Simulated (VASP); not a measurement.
# ScPt (P4mm) in VASP: notebook

The runs below take ScPt through single point, with PBEsol.

All numbers are computed with VASP 6.6.1; they aren't measurements. Logs are shortened: lines on timing, memory, paths and dates and some standing lists are left out, and cuts for length are marked.

## (1) The cell of the first run

It takes space group P4mm (No. 99, tetragonal). The conventional cell has a = 3.270 Å, b = 3.270 Å, c = 3.270 Å, α = 90.00°, β = 90.00°, γ = 90.00°. Sc (site symmetry 4mm) has 8 Pt at 2.73 to 2.94 Å and 6 Sc at 3.27 Å within 3.6 Å. Within 3.6 Å of Pt (site symmetry 4mm) lie 8 Sc at 2.73 to 2.94 Å and 6 Pt at 3.27 Å.

## (2) Single point, PBEsol

Input file INCAR:

```
PREC = Accurate
ENCUT = 520
EDIFF = 1E-6
ISMEAR = 0
SIGMA = 0.15
LREAL = False
LASPH = True
NELM = 80
ALGO = Fast
ISIF = 2
LWAVE = False
LCHARG = False
GGA = PS
NBANDS = 18
```

Input file KPOINTS:

```
Automatic mesh
0
Gamma
  14 14 14
```

Input file POSCAR:

```
ScPt
1.0
    3.2700000000      0.0000000000      0.0000000000
    0.0000000000      3.2700000000      0.0000000000
    0.0000000000      0.0000000000      3.2700000000
Sc Pt
1 1
Direct
    0.4464831804      0.5000000000      0.5000000000
    0.0000000000      0.0000000000      0.0000000000
```

Potentials or basis: VASP PAW PBE potentials, release 64 (Sc_sv, Pt).

On the command line:

```bash
> cat potpaw_PBE.64/Sc_sv/POTCAR potpaw_PBE.64/Pt/POTCAR > POTCAR
> mpirun -np 1 vasp_std > vasp.out
```

OUTCAR:

```text
PREC = Accurate
   ENCUT = 520
   EDIFF = 1E-6
   ISMEAR = 0
   LREAL = False
   LASPH = True
   NELM = 80
   ISIF = 2
   GGA = PS

 ion  position               nearest neighbor table
   1  0.446  0.500  0.500-   2 2.73   2 2.73   2 2.73   2 2.73   2 2.94   2 2.94   2 2.94   2 2.94

   2  0.000  0.000  0.000-   1 2.73   1 2.73   1 2.73   1 2.73   1 2.94   1 2.94   1 2.94   1 2.94

  LATTYP: Found a simple cubic cell.
 ALAT       =     3.2700000000

  Lattice vectors:

 A1 = (   3.2700000000,   0.0000000000,   0.0000000000)
 A2 = (   0.0000000000,   3.2700000000,   0.0000000000)
 A3 = (   0.0000000000,   0.0000000000,   3.2700000000)

Analysis of symmetry for initial positions (statically):
=====================================================================
 Subroutine PRICEL returns:
 Original cell was already a primitive cell.

 Routine SETGRP: Setting up the symmetry group for a
 simple cubic supercell.

 Subroutine GETGRP returns: Found  8 space group operations
 (whereof  8 operations were pure point group operations)
 out of a pool of 48 trial point group operations.

The static configuration has the point symmetry C_4v.

Analysis of symmetry for dynamics (positions and initial velocities):
=====================================================================
 Subroutine PRICEL returns:
 Original cell was already a primitive cell.

 Routine SETGRP: Setting up the symmetry group for a
 simple cubic supercell.

 Subroutine GETGRP returns: Found  8 space group operations
 (whereof  8 operations were pure point group operations)
 out of a pool of 48 trial point group operations.

The dynamic configuration has the point symmetry C_4v.

 Subroutine INISYM returns: Found  8 space group operations
 (whereof  8 operations are pure point group operations),
 and found     1 'primitive' translations

----------------------------------------------------------------------------------------

                                     Primitive cell

  volume of cell :      34.9658

  direct lattice vectors                    reciprocal lattice vectors
     3.270000000  0.000000000  0.000000000     0.305810398  0.000000000  0.000000000
     0.000000000  3.270000000  0.000000000     0.000000000  0.305810398  0.000000000
     0.000000000  0.000000000  3.270000000     0.000000000  0.000000000  0.305810398

  length of vectors
     3.270000000  3.270000000  3.270000000     0.305810398  0.305810398  0.305810398

  position of ions in fractional coordinates (direct lattice)
     0.446483180  0.500000000  0.500000000
     0.000000000  0.000000000  0.000000000

  ion indices of the primitive-cell ions
   primitive index   ion index
                 1           1
                 2           2

----------------------------------------------------------------------------------------

 KPOINTS: Automatic mesh

Automatic generation of k-mesh.
 Grid dimensions read from file:
 generate k-points for:   14   14   14

 Generating k-lattice:

  Cartesian coordinates                     Fractional coordinates (reciprocal lattice)
     0.021843600  0.000000000  0.000000000     0.071428571  0.000000000  0.000000000
     0.000000000  0.021843600  0.000000000     0.000000000  0.071428571  0.000000000
     0.000000000  0.000000000  0.021843600     0.000000000  0.000000000  0.071428571

  Length of vectors
     0.021843600  0.021843600  0.021843600

  Shift w.r.t. Gamma in fractional coordinates (k-lattice)
     0.000000000  0.000000000  0.000000000

 Subroutine IBZKPT returns following result:
 ===========================================

 Found    288 irreducible k-points:

 Following reciprocal coordinates:
            Coordinates               Weight
  0.000000  0.000000  0.000000      1.000000
  0.071429  0.000000  0.000000      2.000000
  0.000000  0.071429  0.000000      4.000000
  0.142857  0.000000  0.000000      2.000000
  0.000000  0.142857  0.000000      4.000000
  0.214286  0.000000  0.000000      2.000000
[... 16 lines left out ...]
  0.071429  0.000000  0.214286      8.000000
  0.285714  0.071429  0.000000      8.000000
 [... further k-points ...]
   k-points           NKPTS =    288   k-points in BZ     NKDIM =    288   number of bands    NBANDS=     18
   number of dos      NEDOS =    301   number of ions     NIONS =      2
   total plane-waves  NPLWV =  13824
   dimension x,y,z NGX =    24 NGY =   24 NGZ =   24
   dimension x,y,z NGXF=    48 NGYF=   48 NGZF=   48
   ions per type =               1   1
   NGX,Y,Z   is equivalent  to a cutoff of  12.20, 12.20, 12.20 a.u.
   NGXF,Y,Z  is equivalent  to a cutoff of  24.40, 24.40, 24.40 a.u.
 SYSTEM =  unknown system
   PREC   = accura    normal or accurate (medium, high low for compatibility)
   ISTART =      0    job   : 0-new  1-cont  2-samecut
   ICHARG =      2    charge: 1-file 2-atom 10-const
   ISPIN  =      1    spin polarized calculation?
   LNONCOLLINEAR =      F non collinear calculations
   LSORBIT =      F    spin-orbit coupling
   LASPH  =      T    aspherical Exc in radial PAW
   ENCUT  =  520.0 eV  38.22 Ry    6.18 a.u.   6.08  6.08  6.08*2*pi/ulx,y,z
   NELM   =     80;   NELMIN=  2; NELMDL= -5     # of ELM steps
   EDIFF  = 0.1E-05   stopping-criterion for ELM
   LREAL  =      F    real-space projection
   EDIFFG = 0.1E-04   stopping-criterion for IOM
   NSW    =      0    number of steps for IOM
   IBRION =     -1    ionic relax: 0-MD 1-quasi-New 2-CG
   NFREE  =      0    steps in history (QN), initial steepest desc. (CG)
   ISIF   =      2    stress and relaxation
   ISYM   =      2    0-nonsym 1-usesym 2-fastsym
   POTIM  = 0.5000    time-step for ionic-motion
   TEBEG  =    0.0;   TEEND  =   0.0 temperature during run
   PSTRESS=    0.0 pullay stress
   NELECT =      21.0000    total number of electrons
   NUPDOWN=      -1.0000    fix difference up-down
   EMIN   =  10.00;   EMAX   =-10.00  energy-range for DOS
   EFERMI =   0.00;   METHOD = LEGACY
   ISMEAR =     0;   SIGMA  =   0.15  broadening in eV -4-tet -1-fermi 0-gaus
   EFERMI_NEDOS =   21; number of points for ismear=-14 and -15
   IALGO  =     68    algorithm
   IMIX   =      4    mixing-type and parameters
     AMIX     =   0.40;   BMIX     =  1.00
     AMIX_MAG =   1.60;   BMIX_MAG =  1.00
  volume/ion in A,a.u.               =      17.48       117.98
  Fermi-wavevector in a.u.,A,eV,Ry     =   1.381233  2.610151 25.957245  1.907804
  Thomas-Fermi vector in A             =   2.506036
   LORBIT       =      0    0 simple, 1 ext, 2 COOP (PROOUT), +10 PAW based schemes
   GGA     = PS    functional components
   LHFCALC =     F    Hartree Fock is set to
   AEXX    =    0.0000 exact exchange contribution
   IVDW    =     0    specifies the selected vdW correction
   LEPSILON=     F    determine dielectric tensor
   LRPA    =     F    only Hartree local field effects (RPA)
 non-spin polarized calculation
 RMM-DIIS sequential band-by-band and
 Gauss-broadening in eV      SIGMA  =   0.15
  energy-cutoff  :      520.00
  volume of cell :       34.97
 maximum number of plane-waves:       968
   NGX = 13   NGY = 13   NGZ = 13

 number of electron      20.9999996 magnetization

 Free energy of the ion-electron system (eV)
  ---------------------------------------------------
  ext. energy  EPLUGINS =         0.00000000
  ---------------------------------------------------
  free energy    TOTEN  =       -15.92463822 eV

  energy without entropy =      -15.91303247  energy(sigma->0) =      -15.91883534

 E-fermi :   7.8725     XC(G=0): -12.1040

 val. band max:        7.8389198059   @ k =   0.0714   0.5000   0.4286
 cond. band min:       7.8770183317   @ k =   0.1429   0.4286   0.3571
 fundamental gap:      0.0380985258
 Fermi energy:         7.8725049224

 k-point     1 :       0.0000    0.0000    0.0000
  band No.  band energies     occupation
      1     -41.6625      2.00000
      2     -20.2946      2.00000
      3     -20.2849      2.00000
      4     -20.2849      2.00000
      5      -0.2353      2.00000
      6       2.6038      2.00000
[... 10 lines left out ...]
     17      15.1949      0.00000
     18      15.4956      0.00000

 k-point     2 :       0.0714    0.0000    0.0000
  band No.  band energies     occupation
      1     -41.6613      2.00000
      2     -20.3070      2.00000
      3     -20.2843      2.00000
      4     -20.2843      2.00000
      5      -0.1415      2.00000
      6       2.6365      2.00000
[... 10 lines left out ...]
     17      15.5065      0.00000
     18      15.5065      0.00000

 k-point     3 :       0.0000    0.0714    0.0000
  band No.  band energies     occupation
      1     -41.6613      2.00000
      2     -20.2974      2.00000
      3     -20.2938      2.00000
      4     -20.2843      2.00000
      5      -0.1409      2.00000
      6       2.6558      2.00000
[... 10 lines left out ...]
     17      15.5178      0.00000
     18      15.7555      0.00000

 k-point     4 :       0.1429    0.0000    0.0000
  band No.  band energies     occupation
      1     -41.6581      2.00000
      2     -20.3415      2.00000
      3     -20.2825      2.00000
      4     -20.2825      2.00000
      5       0.1327      2.00000
      6       2.7313      2.00000
[... 10 lines left out ...]
     17      16.2989      0.00000
     18      16.2989      0.00000

 k-point     5 :       0.0000    0.1429    0.0000
  band No.  band energies     occupation
      1     -41.6581      2.00000
      2     -20.3322      2.00000
      3     -20.2919      2.00000
      4     -20.2827      2.00000
      5       0.1350      2.00000
      6       2.7784      2.00000
[... 10 lines left out ...]
     17      16.3292      0.00000
     18      16.4413      0.00000

 k-point     6 :       0.2143    0.0000    0.0000
  band No.  band energies     occupation
      1     -41.6535      2.00000
      2     -20.3910      2.00000
      3     -20.2800      2.00000
      4     -20.2800      2.00000
      5       0.5640      2.00000
      6       2.8774      2.00000
[... 10 lines left out ...]
     17      17.3662      0.00000
     18      17.3662      0.00000

 k-point     7 :       0.0000    0.2143    0.0000
  band No.  band energies     occupation
      1     -41.6535      2.00000
      2     -20.3821      2.00000
      3     -20.2890      2.00000
      4     -20.2805      2.00000
      5       0.5692      2.00000
      6       2.9261      2.00000
[... 10 lines left out ...]
     17      17.3918      0.00000
     18      17.4108      0.00000

 k-point     8 :       0.2857    0.0000    0.0000
  band No.  band energies     occupation
      1     -41.6484      2.00000
      2     -20.4455      2.00000
      3     -20.2772      2.00000
      4     -20.2772      2.00000
      5       1.1048      2.00000
      6       3.0548      2.00000
[... 10 lines left out ...]
     17      18.5869      0.00000
     18      18.5869      0.00000
[... 229 lines left out ...]
     17      15.8891      0.00000
     18      16.6259      0.00000

 k-point    20 :       0.0714    0.0000    0.1429
  band No.  band energies     occupation
      1     -41.6570      2.00000
      2     -20.3316      2.00000
      3     -20.3036      2.00000
      4     -20.2820      2.00000
      5       0.2238      2.00000
      6       2.8128      2.00000
[... 10 lines left out ...]
     17      15.9846      0.00000
     18      16.5183      0.00000

 k-point    21 :       0.2143    0.0714    0.0000
  band No.  band energies     occupation
      1     -41.6525      2.00000
      2     -20.3898      2.00000
      3     -20.2916      2.00000
      4     -20.2792      2.00000
      5       0.6465      2.00000
      6       2.9215      2.00000
[... 10 lines left out ...]
     17      16.8598      0.00000
     18      17.4970      0.00000

 k-point    22 :       0.0000    0.2143    0.0714
  band No.  band energies     occupation
      1     -41.6524      2.00000
      2     -20.3810      2.00000
      3     -20.2920      2.00000
      4     -20.2882      2.00000
      5       0.6513      2.00000
      6       2.9752      2.00000
[... 10 lines left out ...]
     17      16.9021      0.00000
     18      17.5281      0.00000

 k-point    23 :       0.0714    0.0000    0.2143
  band No.  band energies     occupation
      1     -41.6524      2.00000
      2     -20.3810      2.00000
      3     -20.3005      2.00000
      4     -20.2796      2.00000
      5       0.6511      2.00000
      6       2.9625      2.00000
[... 10 lines left out ...]
     17      16.8809      0.00000
     18      17.5341      0.00000

 k-point    24 :       0.2857    0.0714    0.0000
  band No.  band energies     occupation
      1     -41.6474      2.00000
      2     -20.4438      2.00000
      3     -20.2885      2.00000
      4     -20.2763      2.00000
      5       1.1768      2.00000
      6       3.0932      2.00000
[... 10 lines left out ...]
     17      17.9579      0.00000
     18      18.6688      0.00000

 [... further k-points ...]

------------------------ aborting loop because EDIFF is reached ----------------------------------------

  FORCE on cell =-STRESS in cart. coord.  units (eV):
  Direction    XX          YY          ZZ          XY          YZ          ZX
  --------------------------------------------------------------------------------------
  -------------------------------------------------------------------------------------
  Total       -0.0397281      0.0625109      0.0625109      0.0000000     -0.0000000      0.0000000
  in kB       -1.8203911      2.8643280      2.8643280      0.0000000     -0.0000000      0.0000000
  external PRESSURE =       1.3027550 kB  Pullay stress =       0.0000000 kB

 VOLUME and BASIS-vectors are now :
 -----------------------------------------------------------------------------
  energy-cutoff  :      520.00
  volume of cell :       34.97
      direct lattice vectors                 reciprocal lattice vectors
     3.270000000  0.000000000  0.000000000     0.305810398  0.000000000  0.000000000
     0.000000000  3.270000000  0.000000000     0.000000000  0.305810398  0.000000000
     0.000000000  0.000000000  3.270000000     0.000000000  0.000000000  0.305810398

 POSITION                                       TOTAL-FORCE (eV/Angst)
 -----------------------------------------------------------------------------------
      1.46000      1.63500      1.63500         0.648178      0.000000     -0.000000
      0.00000      0.00000      0.00000        -0.648178     -0.000000      0.000000
 -----------------------------------------------------------------------------------
    total drift:                               -0.001240      0.000000      0.000000

  FREE ENERGIE OF THE ION-ELECTRON SYSTEM (eV)
  ---------------------------------------------------
  free  energy   TOTEN  =       -15.9246382153 eV

  energy  without entropy=      -15.9130324740  energy(sigma->0) =      -15.91883534
```

Wall time 58 s (1 thread of Intel Xeon 6975P-C (Granite Rapids), shared host); peak memory 0.29 GiB.

Results:

* Free energy: -15.9246 eV
* Pressure: 0.1 GPa
* Largest force: 0.648 eV/Å

Forces in eV/Å, atoms in the order of the input:
```
Sc   0.648  0.000  0.000
Pt  -0.648  0.000  0.000
```

Caveat: the cell differs from its parent crystal (all Sc atoms moved +0.175 Å, as atom 1 towards its neighbour atom 1 (Sc) at 3.270 Å); the PAW data sets were made with another functional, which shifts forces and pressure a little; spin-orbit coupling is left out, which moves the levels of the heavy elements.

(Continued in part 2 of 2.)
